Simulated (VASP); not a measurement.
# ZnAu (Pm-3m) in VASP: single point with LDA

Aim: the single point of ZnAu with LDA.

Program: VASP 6.6.1. These are calculated values, not measurements. Logs are shortened: lines on timing, memory, paths and dates and some standing lists are left out, and cuts for length are marked.

## 1. The structure

Symmetry: Pm-3m, No. 221, cubic system. The conventional cell has a = 3.160 Å, b = 3.160 Å, c = 3.160 Å, α = 90.00°, β = 90.00°, γ = 90.00°. Around Zn (site symmetry m-3m) lie 8 Au at 2.74 Å. Au (site symmetry m-3m) is surrounded by 8 Zn at 2.74 Å.

## 2. Single point, LDA

File INCAR:

```
SYSTEM = ZnAu
  PREC = Accurate
  ENCUT = 520
  EDIFF = 1E-7
  ISMEAR = 0
  SIGMA = 0.1
  LREAL = .False.
  LASPH = .True.
  NELM = 100
  ALGO = Normal
  ISIF = 2
  LWAVE = .False.
  LCHARG = .True.
  LELF = .True.
  LVHAR = .True.
  NBANDS = 18
```

File KPOINTS:

```
Automatic mesh
0
Gamma
  1 1 1
  0 0 0
```

File POSCAR:

```
ZnAu
1.0
    3.1600039322      0.0000000000      0.0000000000
    0.0000000000      3.1600039322      0.0000000000
    0.0000000000      0.0000000000      3.1600039322
Zn Au
1 1
Direct
    0.5000000000      0.5000000000      0.5000000000
    0.0000000000      0.0000000000      0.0000000000
```

Potentials or basis: VASP PAW LDA potentials, release 64 (Zn, Au).

Launch:

```console
$ cat potpaw_LDA.64/Zn/POTCAR potpaw_LDA.64/Au/POTCAR > POTCAR
$ mpirun -np 1 vasp_gam > vasp.out
```

OUTCAR:

```text
SYSTEM = ZnAu
   PREC = Accurate
   ENCUT = 520
   EDIFF = 1E-7
   ISMEAR = 0
   LREAL = .False.
   LASPH = .True.
   NELM = 100
   ISIF = 2

 ion  position               nearest neighbor table
   1  0.500  0.500  0.500-   2 2.74   2 2.74   2 2.74   2 2.74   2 2.74   2 2.74   2 2.74   2 2.74

   2  0.000  0.000  0.000-   1 2.74   1 2.74   1 2.74   1 2.74   1 2.74   1 2.74   1 2.74   1 2.74

  LATTYP: Found a simple cubic cell.
 ALAT       =     3.1600039322

  Lattice vectors:

 A1 = (   3.1600039322,   0.0000000000,   0.0000000000)
 A2 = (   0.0000000000,   3.1600039322,   0.0000000000)
 A3 = (   0.0000000000,   0.0000000000,   3.1600039322)

Analysis of symmetry for initial positions (statically):
=====================================================================
 Subroutine PRICEL returns:
 Original cell was already a primitive cell.

 Routine SETGRP: Setting up the symmetry group for a
 simple cubic supercell.

 Subroutine GETGRP returns: Found 48 space group operations
 (whereof 48 operations were pure point group operations)
 out of a pool of 48 trial point group operations.

The static configuration has the point symmetry O_h .

Analysis of symmetry for dynamics (positions and initial velocities):
=====================================================================
 Subroutine PRICEL returns:
 Original cell was already a primitive cell.

 Routine SETGRP: Setting up the symmetry group for a
 simple cubic supercell.

 Subroutine GETGRP returns: Found 48 space group operations
 (whereof 48 operations were pure point group operations)
 out of a pool of 48 trial point group operations.

The dynamic configuration has the point symmetry O_h .

 Subroutine INISYM returns: Found 48 space group operations
 (whereof 48 operations are pure point group operations),
 and found     1 'primitive' translations

----------------------------------------------------------------------------------------

                                     Primitive cell

  volume of cell :      31.5546

  direct lattice vectors                    reciprocal lattice vectors
     3.160003932  0.000000000  0.000000000     0.316455302  0.000000000  0.000000000
     0.000000000  3.160003932  0.000000000     0.000000000  0.316455302  0.000000000
     0.000000000  0.000000000  3.160003932     0.000000000  0.000000000  0.316455302

  length of vectors
[... 55 lines left out ...]
   LASPH  =      T    aspherical Exc in radial PAW
   ENCUT  =  520.0 eV  38.22 Ry    6.18 a.u.   5.88  5.88  5.88*2*pi/ulx,y,z
   NELM   =    100;   NELMIN=  2; NELMDL= -5     # of ELM steps
   EDIFF  = 0.1E-06   stopping-criterion for ELM
   LREAL  =      F    real-space projection
   EDIFFG = 0.1E-05   stopping-criterion for IOM
   NSW    =      0    number of steps for IOM
   IBRION =     -1    ionic relax: 0-MD 1-quasi-New 2-CG
   NFREE  =      0    steps in history (QN), initial steepest desc. (CG)
   ISIF   =      2    stress and relaxation
   ISYM   =      2    0-nonsym 1-usesym 2-fastsym
   POTIM  = 0.5000    time-step for ionic-motion
   TEBEG  =    0.0;   TEEND  =   0.0 temperature during run
   PSTRESS=    0.0 pullay stress
   NELECT =      23.0000    total number of electrons
   NUPDOWN=      -1.0000    fix difference up-down
   EMIN   =  10.00;   EMAX   =-10.00  energy-range for DOS
   EFERMI =   0.00;   METHOD = LEGACY
   ISMEAR =     0;   SIGMA  =   0.10  broadening in eV -4-tet -1-fermi 0-gaus
   EFERMI_NEDOS =   21; number of points for ismear=-14 and -15
   IALGO  =     38    algorithm
   IMIX   =      4    mixing-type and parameters
     AMIX     =   0.40;   BMIX     =  1.00
     AMIX_MAG =   1.60;   BMIX_MAG =  1.00
  volume/ion in A,a.u.               =      15.78       106.47
  Fermi-wavevector in a.u.,A,eV,Ry     =   1.473318  2.784167 29.533702  2.170666
  Thomas-Fermi vector in A             =   2.588226
   LORBIT       =      0    0 simple, 1 ext, 2 COOP (PROOUT), +10 PAW based schemes
   GGA     = CA    functional components
   LHFCALC =     F    Hartree Fock is set to
   AEXX    =    0.0000 exact exchange contribution
   IVDW    =     0    specifies the selected vdW correction
   LEPSILON=     F    determine dielectric tensor
   LRPA    =     F    only Hartree local field effects (RPA)
 non-spin polarized calculation
 Gauss-broadening in eV      SIGMA  =   0.10
  energy-cutoff  :      520.00
  volume of cell :       31.55
 maximum number of plane-waves:       424
 NGX is ok and might be reduce to    24
   NGX = 11   NGY = 11   NGZ = 11

 number of electron      23.0000016 magnetization

 Free energy of the ion-electron system (eV)
  ---------------------------------------------------
  ext. energy  EPLUGINS =         0.00000000
  ---------------------------------------------------
  free energy    TOTEN  =        -6.63486220 eV

  energy without entropy =       -6.52885943  energy(sigma->0) =       -6.58186081

 E-fermi :  11.5414     XC(G=0): -12.5184

 val. band max:        4.0913093350   @ k =   0.0000   0.0000   0.0000
 cond. band min:      11.6098146508   @ k =   0.0000   0.0000   0.0000
 fundamental gap:      7.5185053158
 Fermi energy:        11.5414076413

 k-point     1 :       0.0000    0.0000    0.0000
  band No.  band energies     occupation
      1      -3.7908      2.00000
      2      -1.4222      2.00000
      3      -1.4222      2.00000
      4      -0.7852      2.00000
      5      -0.7852      2.00000
      6      -0.7852      2.00000
[... 10 lines left out ...]
     17      18.9656      0.00000
     18      25.0492      0.00000

------------------------ aborting loop because EDIFF is reached ----------------------------------------

  FORCE on cell =-STRESS in cart. coord.  units (eV):
  Direction    XX          YY          ZZ          XY          YZ          ZX
  --------------------------------------------------------------------------------------
  -------------------------------------------------------------------------------------
  Total       -0.2964186     -0.2964186     -0.2964186      0.0000000     -0.0000000      0.0000000
  in kB      -15.0505754    -15.0505754    -15.0505754      0.0000000     -0.0000000      0.0000000
  external PRESSURE =     -15.0505754 kB  Pullay stress =       0.0000000 kB

 VOLUME and BASIS-vectors are now :
 -----------------------------------------------------------------------------
  energy-cutoff  :      520.00
  volume of cell :       31.55
      direct lattice vectors                 reciprocal lattice vectors
     3.160003932  0.000000000  0.000000000     0.316455302  0.000000000  0.000000000
     0.000000000  3.160003932  0.000000000     0.000000000  0.316455302  0.000000000
     0.000000000  0.000000000  3.160003932     0.000000000  0.000000000  0.316455302

 POSITION                                       TOTAL-FORCE (eV/Angst)
 -----------------------------------------------------------------------------------
      1.58000      1.58000      1.58000         0.000000      0.000000      0.000000
      0.00000      0.00000      0.00000         0.000000      0.000000      0.000000
 -----------------------------------------------------------------------------------
    total drift:                                0.000000      0.000000     -0.000000

  FREE ENERGIE OF THE ION-ELECTRON SYSTEM (eV)
  ---------------------------------------------------
  free  energy   TOTEN  =        -6.6348622019 eV

  energy  without entropy=       -6.5288594253  energy(sigma->0) =       -6.58186081
```

stdout:

```text
POSCAR found type information on POSCAR ZnAu
 POSCAR found :  2 types and       2 ions
 scaLAPACK will be used
 LDA part: xc-table for (Slater(with rela. corr.)+CA(PZ))
 , standard interpolation
 POSCAR, INCAR and KPOINTS ok, starting setup
 FFT: planning ... GRIDC
 FFT: planning ... GRID_SOFT
 FFT: planning ... GRID
 WAVECAR not read
 entering main loop
```

Run time: 1.4 s. Hardware: 1 thread of Intel Xeon 6975P-C (Granite Rapids), shared host; peak memory 0.12 GiB.

What came out:

```yaml
Free_energy: -6.6349 eV
Pressure: -1.5 GPa
Band_gap_on_the_k_mesh: none (metal or under the smearing width)
```

Caveat: the k mesh is coarse (spacing up to 1.99 Å⁻¹), so the values aren't converged. Spin-orbit coupling is left out, which matters for the levels of Au.
